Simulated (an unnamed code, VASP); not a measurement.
# MoSe2 in two plane-wave programs, part 2 of 2

One calculation is typed for both programs; each brings its own data sets. How far apart do they land? The structure shown is the start of the unnamed-code relaxation below; VASP solves that cell, so the two are compared at the walk's first step.

VASP 6.6.1 and the unnamed code.

So far. Step 3 (VASP: single point, PBE with D3(BJ), start cell, pair 1): The run ends at a pressure of 7.48 GPa, with forces up to 0.38 eV/Å.

### Step 7. VASP: single point, PBE with D3(BJ), start cell, pair 2

Level of this step: PBE with D3(BJ), no spin polarisation; plane waves and PAW (Se, Mo_sv) (VASP).

The same cell, functional, mesh and smearing now go to VASP, with its own data sets.

INCAR

```
SYSTEM = MoSe2
PREC = Accurate
ENCUT = 400
EDIFF = 1E-06
NELM = 120
ISMEAR = 0
SIGMA = 0.02
LREAL = .FALSE.
ALGO = Normal
GGA = PE
IVDW = 12
NBANDS = 32
LASPH = .TRUE.
LORBIT = 11
LWAVE = .FALSE.
LCHARG = .FALSE.
ISIF = 2
GGA_COMPAT = .FALSE.
EFERMI = MIDGAP
KPAR = 2
```

POSCAR

```
MoSe2
1.0
    3.2280620000      0.0000000000      0.0000000000
   -1.6140310000      2.7955840000      0.0000000000
    0.0000000000      0.0000000000     12.3318080000
Se Mo
4 2
Direct
    0.3333332141      0.6666664282      0.6149982225
    0.6666666070      0.3333332141      0.1149982225
    0.3333332141      0.6666664282      0.8850017775
    0.6666666070      0.3333332141      0.3850017775
    0.3333332141      0.6666664282      0.2500000000
    0.6666666070      0.3333332141      0.7500000000
```

KPOINTS

```
Automatic mesh
0
Gamma
12 12 3
0 0 0
```

PAW data sets: Se and Mo_sv (PBE family, release 64).

Run with:

```console
> mpirun -np 2 vasp_std
```

Numbers of over 12 decimals in the logs are rounded to 6 here.

Output:

```text
[... set-up lines as in an earlier step ...]
 entering main loop
       N       E                     dE             d eps       ncg     rms          rms(c)
DAV:   1     0.375815784366E+03    0.37582E+03   -0.25739E+04  2776   0.125E+03
DAV:   2    -0.218526161128E+02   -0.39767E+03   -0.38736E+03  3024   0.344E+02
DAV:   3    -0.409353817705E+02   -0.19083E+02   -0.18851E+02  3008   0.659E+01
DAV:   4    -0.412909705249E+02   -0.35559E+00   -0.35399E+00  2960   0.877E+00
[...]
DAV:  12    -0.395154034399E+02    0.16248E-04   -0.24323E-04  3056   0.896E-02    0.210E-02
DAV:  13    -0.395154156577E+02   -0.12218E-04   -0.29852E-05  2912   0.274E-02    0.148E-02
DAV:  14    -0.395154157734E+02   -0.11562E-06   -0.91811E-06  2856   0.149E-02
   1 F= -.42578827E+02 E0= -.42578827E+02  d E =-.547299-102
```

Parts of OUTCAR (step 7):

```text
 Edisp (eV)   -3.06341

  Total       3.72192     3.72192     4.26568     0.00000     0.00000     0.00000
  in kB      53.58417    53.58418    61.41263     0.00000     0.00000     0.00000
  external pressure =       56.19 kB  Pullay stress =        0.00 kB

 POSITION                                       TOTAL-FORCE (eV/Angst)
 -----------------------------------------------------------------------------------
      0.00000      1.86372      7.58404        -0.000000     -0.000000     -0.366764
      1.61403      0.93186      1.41814        -0.000000     -0.000000     -0.366764
      0.00000      1.86372     10.91367         0.000000      0.000000      0.366764
      1.61403      0.93186      4.74777        -0.000000     -0.000000      0.366764
      0.00000      1.86372      3.08295         0.000000      0.000000      0.000000
      1.61403      0.93186      9.24886        -0.000000     -0.000000     -0.000000
 -----------------------------------------------------------------------------------
    total drift:                                0.000000      0.002494      0.000000

  FREE ENERGIE OF THE ION-ELECTRON SYSTEM (eV)
  ---------------------------------------------------
  free  energy   TOTEN  =       -42.5788265771 eV

  energy  without entropy=      -42.5788265771  energy(sigma->0) =      -42.57882658

[... 1 part as in an earlier step ...]

[... 2 further parts left out ...]
[key lines of the parts left out:]
E-fermi :   7.8980
```

The run ends at a pressure of 5.62 GPa, with forces up to 0.37 eV/Å.

### Step 8. Side by side

What differs besides the data sets and the points named for the pairs above, as far as they apply: the data sets hold 92 valence electrons in the unnamed code (on its PAW soft_1 files) and 52 in VASP. Total energies have different zeros and are not compared.

Forces (eV/Å; atoms numbered as in POSCAR):

| atom | unnamed code x, y, z | VASP x, y, z |
| --- | --- | --- |
| Se1 | 0.000, 0.000, -0.322 | 0.000, 0.000, -0.367 |
| Se2 | 0.000, 0.000, -0.322 | 0.000, 0.000, -0.367 |
| Se3 | 0.000, 0.000, 0.322 | 0.000, 0.000, 0.367 |
| Se4 | 0.000, 0.000, 0.322 | 0.000, 0.000, 0.367 |
| Mo5 | 0.000, 0.000, 0.000 | 0.000, 0.000, 0.000 |
| Mo6 | 0.000, 0.000, 0.000 | 0.000, 0.000, 0.000 |

The forces differ by 21 meV/Å r.m.s., which is 12.2 % of the r.m.s. force of 0.173 eV/Å (both taken over all components).

### Step 9. The unnamed code: relaxation, PBE with D3(BJ)

The two programs are compared at the cell with which this relaxation starts, whose forces are those of its first step. The cell compared in this pair holds 113.65 Å³, against 111.29 Å³ for the pair before.

The structure compared here is the start of the unnamed-code relaxation; VASP solves that cell, so the two are compared at the walk's first step.

input.yaml

```yaml
crystal:
  lattice:
    - [3.2424890523, 0.0, 0.0]
    - [-1.6212445261, 2.8080778908, 0.0]
    - [0.0, 0.0, 12.4823640712]
  atoms:
    - { symbol: Se, position: [0.3333333333, 0.6666666667, 0.6167175671] }
    - { symbol: Se, position: [0.6666666667, 0.3333333333, 0.1167175671] }
    - { symbol: Se, position: [0.3333333333, 0.6666666667, 0.8832824329] }
    - { symbol: Se, position: [0.6666666667, 0.3333333333, 0.3832824329] }
    - { symbol: Mo, position: [0.3333333333, 0.6666666667, 0.25] }
    - { symbol: Mo, position: [0.6666666667, 0.3333333333, 0.75] }
kpoints:
  mp_grid: { grid: [12, 12, 3] }
hamiltonian:
  xc: pbe
  dispersion: d3bj
  pseudopotentials: { kind: paw, paw: { folder: soft_1 } }
scf:
  occupations: { method: gaussian, width: 0.02 }
output:
  forces: true
  stress: true
  eigenvalues: true
relax:
  adjacent_minimum: "off"
  f_tol: 0.001
  max_steps: 60
  cell: { stress_tol: 0.01, fix: [volume] }
```

Run with:

```console
> dft run input.yaml --threads 4 --pin off --max-ram 16384MiB --backend cpu --events-out ev --progress --plain --runs-dir out
```

Output:

```text
[...]
Crystal: 6 atoms, lattice volume = 113.654 Å³
Basis set: ecut = 420 eV, 2273 PW (Γ), exchange–correlation on 48×48×180 points (8 copies of the dense FFT grid, shifted against one another)
Bands: 56, of which v1, the nominal top of the filled ones, is band 46 counted from 1 (45 counted from 0)
Symmetry: 24 space group operations
[...]
k-points: 38 of 432
[...]
- [3.250796, -2.8941480970138803e-11, 0.0]
    - [-1.625398, 2.815272, 0.0]
    - [0.0, 0.0, 12.418655]
  atoms:
    - { symbol: Se, position: [0.333333, 0.666667, 0.614998] }
    - { symbol: Se, position: [0.666667, 0.333333, 0.114998] }
    - { symbol: Se, position: [0.333333, 0.666667, 0.885002] }
    - { symbol: Se, position: [0.666667, 0.333333, 0.385002] }
    - { symbol: Mo, position: [0.333333, 0.666667, 0.25] }
    - { symbol: Mo, position: [0.666667, 0.333333, 0.750000] }
[key lines of the parts left out:]
SCF converged after 7 iterations
Free energy (F): -31795.252486 eV
Fermi energy:    13.632158 eV
P = ⅓ Tr σ = 2.3619 GPa (23.619 kbar)
```

It took 16 s on 4 threads of Intel Xeon Platinum 8488C (Sapphire Rapids), shared host; peak memory 0.63 GiB.

### Step 10. VASP: single point, PBE with D3(BJ), start cell, pair 3

The same cell, functional, mesh and smearing now go to VASP, with its own data sets.

INCAR is that of step 7.

POSCAR

```
MoSe2
1.0
    3.2424890000      0.0000000000      0.0000000000
   -1.6212450000      2.8080780000      0.0000000000
    0.0000000000      0.0000000000     12.4823640000
Se Mo
4 2
Direct
    0.3333334361      0.6666666667      0.6167175545
    0.6666668723      0.3333333333      0.1167175545
    0.3333334361      0.6666666667      0.8832824455
    0.6666668723      0.3333333333      0.3832824455
    0.3333334361      0.6666666667      0.2500000000
    0.6666668723      0.3333333333      0.7500000000
```

KPOINTS is that of step 7.

Run with:

```console
> mpirun -np 2 vasp_std
```

Output:

```text
[... set-up lines as in an earlier step ...]
 entering main loop
       N       E                     dE             d eps       ncg     rms          rms(c)
DAV:   1     0.382600968510E+03    0.38260E+03   -0.25521E+04  2752   0.125E+03
DAV:   2    -0.218929296639E+02   -0.40449E+03   -0.39438E+03  3064   0.344E+02
DAV:   3    -0.410942350943E+02   -0.19201E+02   -0.19026E+02  3064   0.663E+01
DAV:   4    -0.414445358714E+02   -0.35030E+00   -0.34949E+00  2960   0.869E+00
[...]
DAV:  12    -0.396292993118E+02    0.11035E-04   -0.22100E-04  3112   0.854E-02    0.187E-02
DAV:  13    -0.396293127355E+02   -0.13424E-04   -0.32137E-05  2856   0.287E-02    0.146E-02
DAV:  14    -0.396293129579E+02   -0.22240E-06   -0.91100E-06  2840   0.153E-02
   1 F= -.42627175E+02 E0= -.42627175E+02  d E =-.494868-128
```

From OUTCAR (step 10):

```text
 Edisp (eV)   -2.99786

  Total       2.71875     2.71875     3.22190    -0.00000     0.00000     0.00000
  in kB      38.32616    38.32617    45.41900    -0.00001     0.00000     0.00000
  external pressure =       40.69 kB  Pullay stress =        0.00 kB

 POSITION                                       TOTAL-FORCE (eV/Angst)
 -----------------------------------------------------------------------------------
     -0.00000      1.87205      7.69809         0.000000     -0.000000     -0.358873
      1.62125      0.93603      1.45691         0.000000      0.000000     -0.358873
     -0.00000      1.87205     11.02545         0.000000     -0.000000      0.358873
      1.62125      0.93603      4.78427         0.000000      0.000000      0.358873
     -0.00000      1.87205      3.12059        -0.000000      0.000000      0.000000
      1.62125      0.93603      9.36177         0.000000     -0.000000      0.000000
 -----------------------------------------------------------------------------------
    total drift:                               -0.001684      0.000222     -0.000215

  FREE ENERGIE OF THE ION-ELECTRON SYSTEM (eV)
  ---------------------------------------------------
  free  energy   TOTEN  =       -42.6271752238 eV

  energy  without entropy=      -42.6271752238  energy(sigma->0) =      -42.62717522

[... 1 part as in an earlier step ...]

[... 2 further parts left out ...]
[key lines of the parts left out:]
E-fermi :   7.6306
```

The run ends at a pressure of 4.07 GPa, with forces up to 0.36 eV/Å.

### Step 11. Side by side

What differs besides the data sets and the points named for the pairs above, as far as they apply: the data sets hold 92 valence electrons in the unnamed code (on its PAW soft_1 files) and 52 in VASP. Total energies have different zeros and are not compared.

Forces (eV/Å; atoms numbered as in POSCAR):

| atom | unnamed code x, y, z | VASP x, y, z |
| --- | --- | --- |
| Se1 | 0.000, 0.000, -0.315 | 0.000, 0.000, -0.359 |
| Se2 | 0.000, 0.000, -0.315 | 0.000, 0.000, -0.359 |
| Se3 | 0.000, 0.000, 0.315 | 0.000, 0.000, 0.359 |
| Se4 | 0.000, 0.000, 0.315 | 0.000, 0.000, 0.359 |
| Mo5 | 0.000, 0.000, 0.000 | 0.000, 0.000, 0.000 |
| Mo6 | 0.000, 0.000, 0.000 | 0.000, 0.000, 0.000 |

The forces differ by 21 meV/Å r.m.s., which is 12.2 % of the r.m.s. force of 0.169 eV/Å (both taken over all components).

### Step 12. Outcome

```yaml
r_m_s_force_difference_single_point_pbe_with_d3_bj_start_cell_pair_1: 22 meV/Å
r_m_s_force_difference_single_point_pbe_with_d3_bj_start_cell_pair_2: 21 meV/Å
r_m_s_force_difference_single_point_pbe_with_d3_bj_start_cell_pair_3: 21 meV/Å
```

**Reading.** The r.m.s. force difference is 22 meV/Å (single point, PBE with D3(BJ), start cell, pair 1), beyond the 12 meV/Å picked in this series as the mark of a large difference. The data sets hold unlike numbers of valence electrons (92 in the unnamed code and 52 in VASP), so part of the differences may come from the potentials. Single point, PBE with D3(BJ), start cell, pair 1, VASP with the data sets Se_sv_GW and Mo and a cutoff of 620 eV: r.m.s. force difference goes from 22 to 3.7 meV/Å. What causes the difference of the single point, PBE with D3(BJ), start cell, pair 2 pair stays open here. What causes the difference of the single point, PBE with D3(BJ), start cell, pair 3 pair stays open here. 9 further pairs of this series are not shown here. Such differences can come from data sets, numerical settings and the points named under the comparisons, not from the functional's error against experiment.

[Lines on the potential files, build, host, timing and source positions are cut from VASP's logs without a mark.]

[Logs are printed without paths, hosts, clocks, repeated set-up lines and the standing remarks that a program may print on its own settings, such as how far it seeks lower states.]

[Hosts, paths, dates, database ids (printed as entryN), source tags and the programs' standing remarks are cut or masked in the printed files.]

[VASP runs that did not converge can be left out without a line of their own.]
